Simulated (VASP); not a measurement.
# MgGaGe (P-6m2) in VASP: a series of runs

The runs below take MgGaGe through single point, with PBE.

All numbers are computed with VASP 6.6.1; they aren't measurements. Logs are shortened: lines on timing, memory, paths and dates and some standing lists are left out, and cuts for length are marked.

**1. The cell of the first run**

The structure is hexagonal, space group P-6m2 (No. 187). Conventional cell: a = 4.012 Å, b = 4.012 Å, c = 4.363 Å, α = 90.00°, β = 90.00°, γ = 120.00°. Mg (site symmetry -6m2) is surrounded by 6 Ga at 3.18 Å and 6 Ge at 3.18 Å. Ga (site symmetry -6m2) has 3 Ge at 2.32 Å as nearest neighbours. Ge (site symmetry -6m2) is surrounded by 3 Ga at 2.32 Å.

The cell comes from a database or a generator and needn't be the stable form of this composition.

**2. Single point, PBE (Sr replaced by Mg, lengths x 0.926, strained and moved within the space group)**

The input, INCAR:

```
  PREC = Accurate
  ENCUT = 520
  EDIFF = 1E-6
  ISMEAR = 0
  SIGMA = 0.1
  LREAL = False
  LASPH = True
  NELM = 100
  ALGO = Normal
  ISIF = 2
  LWAVE = False
  LCHARG = False
  GGA = PE
  NBANDS = 22
```

The input, KPOINTS:

```
regular mesh
0
Gamma
  6 6 4
```

The input, POSCAR:

```
MgGaGe
1.0
    4.0123945578      0.0000000000      0.0000000000
   -2.0061972790      3.4748356171      0.0000000000
    0.0000000000      0.0000000000      4.3626177407
Mg Ga Ge
1 1 1
Direct
    0.0000000000      0.0000000000      0.0000000000
    0.3333333300      0.6666666700      0.5000000000
    0.6666666700      0.3333333300      0.5000000000
```

Potentials or basis: VASP PAW PBE potentials, release 64 (Mg, Ga_d, Ge_d).

The run is started by

```
$ cat potpaw_PBE.64/Mg/POTCAR potpaw_PBE.64/Ga_d/POTCAR potpaw_PBE.64/Ge_d/POTCAR > POTCAR
$ mpirun -np 1 vasp_std > vasp.out
```

OUTCAR:

```text
PREC = Accurate
   ENCUT = 520
   EDIFF = 1E-6
   ISMEAR = 0
   LREAL = False
   LASPH = True
   NELM = 100
   ISIF = 2
   GGA = PE

 ion  position               nearest neighbor table
   1  0.000  0.000  0.000-   2 3.18   3 3.18   2 3.18   3 3.18   3 3.18   3 3.18   2 3.18   2 3.18
                             3 3.18   3 3.18   2 3.18   2 3.18
   2  0.333  0.667  0.500-   3 2.32   3 2.32   3 2.32   1 3.18   1 3.18   1 3.18   1 3.18   1 3.18
                             1 3.18
   3  0.667  0.333  0.500-   2 2.32   2 2.32   2 2.32   1 3.18   1 3.18   1 3.18   1 3.18   1 3.18
                             1 3.18

  LATTYP: Found a hexagonal cell.
 ALAT       =     4.0123945578
 C/A-ratio  =     1.0872853300

  Lattice vectors:

 A1 = (   4.0123945578,   0.0000000000,   0.0000000000)
 A2 = (  -2.0061972790,   3.4748356171,   0.0000000000)
 A3 = (   0.0000000000,   0.0000000000,   4.3626177407)

Analysis of symmetry for initial positions (statically):
=====================================================================
 Subroutine PRICEL returns:
 Original cell was already a primitive cell.

 Routine SETGRP: Setting up the symmetry group for a
 hexagonal supercell.

 Subroutine GETGRP returns: Found 12 space group operations
 (whereof 12 operations were pure point group operations)
 out of a pool of 24 trial point group operations.

The static configuration has the point symmetry D_3h.

Analysis of symmetry for dynamics (positions and initial velocities):
=====================================================================
 Subroutine PRICEL returns:
 Original cell was already a primitive cell.

 Routine SETGRP: Setting up the symmetry group for a
 hexagonal supercell.

 Subroutine GETGRP returns: Found 12 space group operations
 (whereof 12 operations were pure point group operations)
 out of a pool of 24 trial point group operations.

The dynamic configuration has the point symmetry D_3h.

 Subroutine INISYM returns: Found 12 space group operations
 (whereof 12 operations are pure point group operations),
 and found     1 'primitive' translations

----------------------------------------------------------------------------------------

                                     Primitive cell

  volume of cell :      60.8254

  direct lattice vectors                    reciprocal lattice vectors
     4.012394558  0.000000000  0.000000000     0.249227733  0.143891699  0.000000000
    -2.006197279  3.474835617  0.000000000     0.000000000  0.287783398  0.000000000
     0.000000000  0.000000000  4.362617741     0.000000000  0.000000000  0.229220175

  length of vectors
     4.012394558  4.012394558  4.362617741     0.287783398  0.287783398  0.229220175

  position of ions in fractional coordinates (direct lattice)
     0.000000000  0.000000000  0.000000000
     0.333333330  0.666666670  0.500000000
     0.666666670  0.333333330  0.500000000

  ion indices of the primitive-cell ions
   primitive index   ion index
                 1           1
                 2           2
                 3           3

----------------------------------------------------------------------------------------

 KPOINTS: regular mesh

Automatic generation of k-mesh.
 Grid dimensions read from file:
 generate k-points for:    6    6    4

 Generating k-lattice:

  Cartesian coordinates                     Fractional coordinates (reciprocal lattice)
     0.041537956  0.023981950  0.000000000     0.166666667  0.000000000  0.000000000
     0.000000000  0.047963900  0.000000000     0.000000000  0.166666667  0.000000000
     0.000000000  0.000000000  0.057305044     0.000000000  0.000000000  0.250000000

  Length of vectors
     0.047963900  0.047963900  0.057305044

  Shift w.r.t. Gamma in fractional coordinates (k-lattice)
     0.000000000  0.000000000  0.000000000

 Subroutine IBZKPT returns following result:
 ===========================================

 Found     21 irreducible k-points:

 Following reciprocal coordinates:
            Coordinates               Weight
  0.000000  0.000000  0.000000      1.000000
  0.166667 -0.000000  0.000000      6.000000
  0.333333 -0.000000  0.000000      6.000000
  0.500000 -0.000000  0.000000      3.000000
  0.166667  0.166667  0.000000      6.000000
  0.333333  0.166667  0.000000     12.000000
[... 13 lines left out ...]
  0.333333  0.166667  0.500000     12.000000
  0.333333  0.333333  0.500000      2.000000
   k-points           NKPTS =     21   k-points in BZ     NKDIM =     21   number of bands    NBANDS=     22
   number of dos      NEDOS =    301   number of ions     NIONS =      3
   total plane-waves  NPLWV =  28800
   dimension x,y,z NGX =    30 NGY =   30 NGZ =   32
   dimension x,y,z NGXF=    60 NGYF=   60 NGZF=   64
   ions per type =               1   1   1
   NGX,Y,Z   is equivalent  to a cutoff of  12.43, 12.43, 12.19 a.u.
   NGXF,Y,Z  is equivalent  to a cutoff of  24.86, 24.86, 24.39 a.u.
 SYSTEM =  unknown system
   PREC   = accura    normal or accurate (medium, high low for compatibility)
   ISTART =      0    job   : 0-new  1-cont  2-samecut
   ICHARG =      2    charge: 1-file 2-atom 10-const
   ISPIN  =      1    spin polarized calculation?
   LNONCOLLINEAR =      F non collinear calculations
   LSORBIT =      F    spin-orbit coupling
   LASPH  =      T    aspherical Exc in radial PAW
   ENCUT  =  520.0 eV  38.22 Ry    6.18 a.u.   7.46  7.46  8.11*2*pi/ulx,y,z
   NELM   =    100;   NELMIN=  2; NELMDL= -5     # of ELM steps
   EDIFF  = 0.1E-05   stopping-criterion for ELM
   LREAL  =      F    real-space projection
   EDIFFG = 0.1E-04   stopping-criterion for IOM
   NSW    =      0    number of steps for IOM
   IBRION =     -1    ionic relax: 0-MD 1-quasi-New 2-CG
   NFREE  =      0    steps in history (QN), initial steepest desc. (CG)
   ISIF   =      2    stress and relaxation
   ISYM   =      2    0-nonsym 1-usesym 2-fastsym
   POTIM  = 0.5000    time-step for ionic-motion
   TEBEG  =    0.0;   TEEND  =   0.0 temperature during run
   PSTRESS=    0.0 pullay stress
   NELECT =      29.0000    total number of electrons
   NUPDOWN=      -1.0000    fix difference up-down
   EMIN   =  10.00;   EMAX   =-10.00  energy-range for DOS
   EFERMI =   0.00;   METHOD = LEGACY
   ISMEAR =     0;   SIGMA  =   0.10  broadening in eV -4-tet -1-fermi 0-gaus
   EFERMI_NEDOS =   21; number of points for ismear=-14 and -15
   IALGO  =     38    algorithm
   IMIX   =      4    mixing-type and parameters
     AMIX     =   0.40;   BMIX     =  1.00
     AMIX_MAG =   1.60;   BMIX_MAG =  1.00
  volume/ion in A,a.u.               =      20.28       136.82
  Fermi-wavevector in a.u.,A,eV,Ry     =   1.278927  2.416822 22.254433  1.635655
  Thomas-Fermi vector in A             =   2.411442
   LORBIT       =      0    0 simple, 1 ext, 2 COOP (PROOUT), +10 PAW based schemes
   GGA     = PE    functional components
   LHFCALC =     F    Hartree Fock is set to
   AEXX    =    0.0000 exact exchange contribution
   IVDW    =     0    specifies the selected vdW correction
   LEPSILON=     F    determine dielectric tensor
   LRPA    =     F    only Hartree local field effects (RPA)
 non-spin polarized calculation
 Gauss-broadening in eV      SIGMA  =   0.10
  energy-cutoff  :      520.00
  volume of cell :       60.83
 maximum number of plane-waves:      1660
 NGX is ok and might be reduce to    30
   NGX = 15   NGY = 15   NGZ = 17

 number of electron      29.0000009 magnetization

 Free energy of the ion-electron system (eV)
  ---------------------------------------------------
  ext. energy  EPLUGINS =         0.00000000
  ---------------------------------------------------
  free energy    TOTEN  =        -8.48849696 eV

  energy without entropy =       -8.48628218  energy(sigma->0) =       -8.48738957

 E-fermi :   4.8110     XC(G=0):  -9.9644

 val. band max:        4.6890271264   @ k =   0.3333   0.1667   0.2500
 cond. band min:       5.0008879972   @ k =   0.5000  -0.0000   0.2500
 fundamental gap:      0.3118608708
 Fermi energy:         4.8110279312

 k-point     1 :       0.0000    0.0000    0.0000
  band No.  band energies     occupation
      1     -19.7721      2.00000
      2     -19.7721      2.00000
      3     -19.7601      2.00000
      4     -19.7336      2.00000
      5     -19.7336      2.00000
      6     -10.4610      2.00000
[... 14 lines left out ...]
     21      15.0348      0.00000
     22      15.0377      0.00000

 k-point     2 :       0.1667   -0.0000    0.0000
  band No.  band energies     occupation
      1     -19.7741      2.00000
      2     -19.7713      2.00000
      3     -19.7583      2.00000
      4     -19.7342      2.00000
      5     -19.7339      2.00000
      6     -10.4772      2.00000
[... 14 lines left out ...]
     21      12.7601      0.00000
     22      12.9747      0.00000

 k-point     3 :       0.3333   -0.0000    0.0000
  band No.  band energies     occupation
      1     -19.7776      2.00000
      2     -19.7696      2.00000
      3     -19.7549      2.00000
      4     -19.7353      2.00000
      5     -19.7344      2.00000
      6     -10.4928      2.00000
[... 14 lines left out ...]
     21      12.2128      0.00000
     22      13.0542      0.00000

 k-point     4 :       0.5000   -0.0000    0.0000
  band No.  band energies     occupation
      1     -19.7792      2.00000
      2     -19.7687      2.00000
      3     -19.7533      2.00000
      4     -19.7359      2.00000
      5     -19.7347      2.00000
      6     -10.4994      2.00000
[... 14 lines left out ...]
     21      12.7407      0.00000
     22      14.8126      0.00000

 k-point     5 :       0.1667    0.1667    0.0000
  band No.  band energies     occupation
      1     -19.7760      2.00000
      2     -19.7708      2.00000
      3     -19.7557      2.00000
      4     -19.7350      2.00000
      5     -19.7343      2.00000
      6     -10.4851      2.00000
[... 14 lines left out ...]
     21      11.7979      0.00000
     22      13.0786      0.00000

 k-point     6 :       0.3333    0.1667    0.0000
  band No.  band energies     occupation
      1     -19.7775      2.00000
      2     -19.7705      2.00000
      3     -19.7534      2.00000
      4     -19.7359      2.00000
      5     -19.7348      2.00000
      6     -10.4914      2.00000
[... 14 lines left out ...]
     21      11.5965      0.00000
     22      15.0164      0.00000

 k-point     7 :       0.3333    0.3333    0.0000
  band No.  band energies     occupation
      1     -19.7754      2.00000
      2     -19.7729      2.00000
      3     -19.7527      2.00000
      4     -19.7362      2.00000
      5     -19.7349      2.00000
      6     -10.4871      2.00000
[... 249 lines left out ...]
      6     -10.4905      2.00000
[... 14 lines left out ...]
     21      13.2277      0.00000
     22      14.7081      0.00000

 k-point    18 :       0.5000   -0.0000    0.5000
  band No.  band energies     occupation
      1     -19.7791      2.00000
      2     -19.7687      2.00000
      3     -19.7515      2.00000
      4     -19.7366      2.00000
      5     -19.7352      2.00000
      6     -10.4968      2.00000
[... 14 lines left out ...]
     21      15.5025      0.00000
     22      15.9468      0.00000

 k-point    19 :       0.1667    0.1667    0.5000
  band No.  band energies     occupation
      1     -19.7759      2.00000
      2     -19.7707      2.00000
      3     -19.7540      2.00000
      4     -19.7356      2.00000
      5     -19.7348      2.00000
      6     -10.4830      2.00000
[... 14 lines left out ...]
     21      13.0779      0.00000
     22      13.6299      0.00000

 k-point    20 :       0.3333    0.1667    0.5000
  band No.  band energies     occupation
      1     -19.7774      2.00000
      2     -19.7704      2.00000
      3     -19.7516      2.00000
      4     -19.7366      2.00000
      5     -19.7353      2.00000
      6     -10.4889      2.00000
[... 14 lines left out ...]
     21      14.6066      0.00000
     22      15.6858      0.00000

 k-point    21 :       0.3333    0.3333    0.5000
  band No.  band energies     occupation
      1     -19.7753      2.00000
      2     -19.7728      2.00000
      3     -19.7510      2.00000
      4     -19.7368      2.00000
      5     -19.7355      2.00000
      6     -10.4845      2.00000
[... 14 lines left out ...]
     21      14.3642      0.00000
     22      16.5526      0.00000

------------------------ aborting loop because EDIFF is reached ----------------------------------------

  FORCE on cell =-STRESS in cart. coord.  units (eV):
  Direction    XX          YY          ZZ          XY          YZ          ZX
  --------------------------------------------------------------------------------------
  -------------------------------------------------------------------------------------
  Total        3.3766974      3.3766974     -0.0468684     -0.0000000      0.0000000      0.0000000
  in kB       88.9442058     88.9442058     -1.2345401     -0.0000000      0.0000000      0.0000000
  external PRESSURE =      58.8846238 kB  Pullay stress =       0.0000000 kB

 VOLUME and BASIS-vectors are now :
 -----------------------------------------------------------------------------
  energy-cutoff  :      520.00
  volume of cell :       60.83
      direct lattice vectors                 reciprocal lattice vectors
     4.012394558  0.000000000  0.000000000     0.249227733  0.143891699  0.000000000
    -2.006197279  3.474835617  0.000000000     0.000000000  0.287783398  0.000000000
     0.000000000  0.000000000  4.362617741     0.000000000  0.000000000  0.229220175

 POSITION                                       TOTAL-FORCE (eV/Angst)
 -----------------------------------------------------------------------------------
      0.00000      0.00000      0.00000        -0.000000      0.000000      0.000000
     -0.00000      2.31656      2.18131         0.000000     -0.000000      0.000000
      2.00620      1.15828      2.18131        -0.000000     -0.000000      0.000000
 -----------------------------------------------------------------------------------
    total drift:                               -0.000007      0.000004      0.000000

  FREE ENERGIE OF THE ION-ELECTRON SYSTEM (eV)
  ---------------------------------------------------
  free  energy   TOTEN  =        -8.4884969598 eV

  energy  without entropy=       -8.4862821830  energy(sigma->0) =       -8.48738957
```

Run time: 12 s. Hardware: 1 thread of Intel Xeon 6975P-C (Granite Rapids), shared host; peak memory 0.18 GiB.

Results:

* Free energy: -8.4885 eV
* Pressure: 5.9 GPa
* Band gap on the k mesh: none (metal or under the smearing width)

Caveat: the k mesh is coarse (spacing up to 0.36 Å⁻¹), so the values aren't converged.

**3. Single point, PBE (Sr replaced by Mg, lengths x 0.926, strained and moved within the space group)**

The input, INCAR:

```
SYSTEM = MgGaGe
ALGO = Normal
EDIFF = 1E-7
ENCUT = 520
GGA = PE
ISIF = 2
ISMEAR = 0
LASPH = .TRUE.
LCHARG = .FALSE.
LREAL = .FALSE.
LWAVE = .FALSE.
NBANDS = 22
NELM = 100
PREC = Accurate
SIGMA = 0.1
```

The input, KPOINTS:

```
k-points
0
G
  12 12 10
  0 0 0
```

POSCAR is that of step 2.

Potentials or basis: VASP PAW PBE potentials, release 64 (Mg, Ga_d, Ge_d).

The run is started by

```
$ cat potpaw_PBE.64/Mg/POTCAR potpaw_PBE.64/Ga_d/POTCAR potpaw_PBE.64/Ge_d/POTCAR > POTCAR
$ mpirun -np 1 vasp_std > vasp.out
```

Wall time 61 s (1 thread of Intel Xeon 6975P-C (Granite Rapids), shared host); peak memory 0.3 GiB.

The run converged. Its results:

| Quantity | Value |
| --- | --- |
| Free energy | -8.4940 eV |
| Pressure | 6.2 GPa |
| Band gap on the k mesh | none (metal or under the smearing width) |

Stress tensor (GPa, compression positive):
```
 9.87  0.00  0.00
 0.00  9.87  0.00
 0.00  0.00 -1.02
```

Levels at points of the mesh, in eV from the Fermi level:
```
           k point  band 10  band 11  band 12  band 13  band 14  band 15  band 16  band 17  band 18  band 19
(0.00, 0.00, 0.00)   -15.49   -12.04    -3.01    -1.10    -1.01    -1.01     0.68     2.36     2.36     4.77
(0.50, 0.00, 0.00)   -15.49    -9.85    -7.96    -3.04    -0.74    -0.68     1.14     2.06     2.56     6.30
(0.00, 0.00, 0.50)   -15.49   -11.57    -6.21    -0.70    -0.70     0.93     3.12     3.12     4.57     5.19
(0.50, 0.00, 0.50)   -15.49    -9.50    -7.42    -3.50    -2.69    -2.48     0.30     3.07     3.47     8.96
```
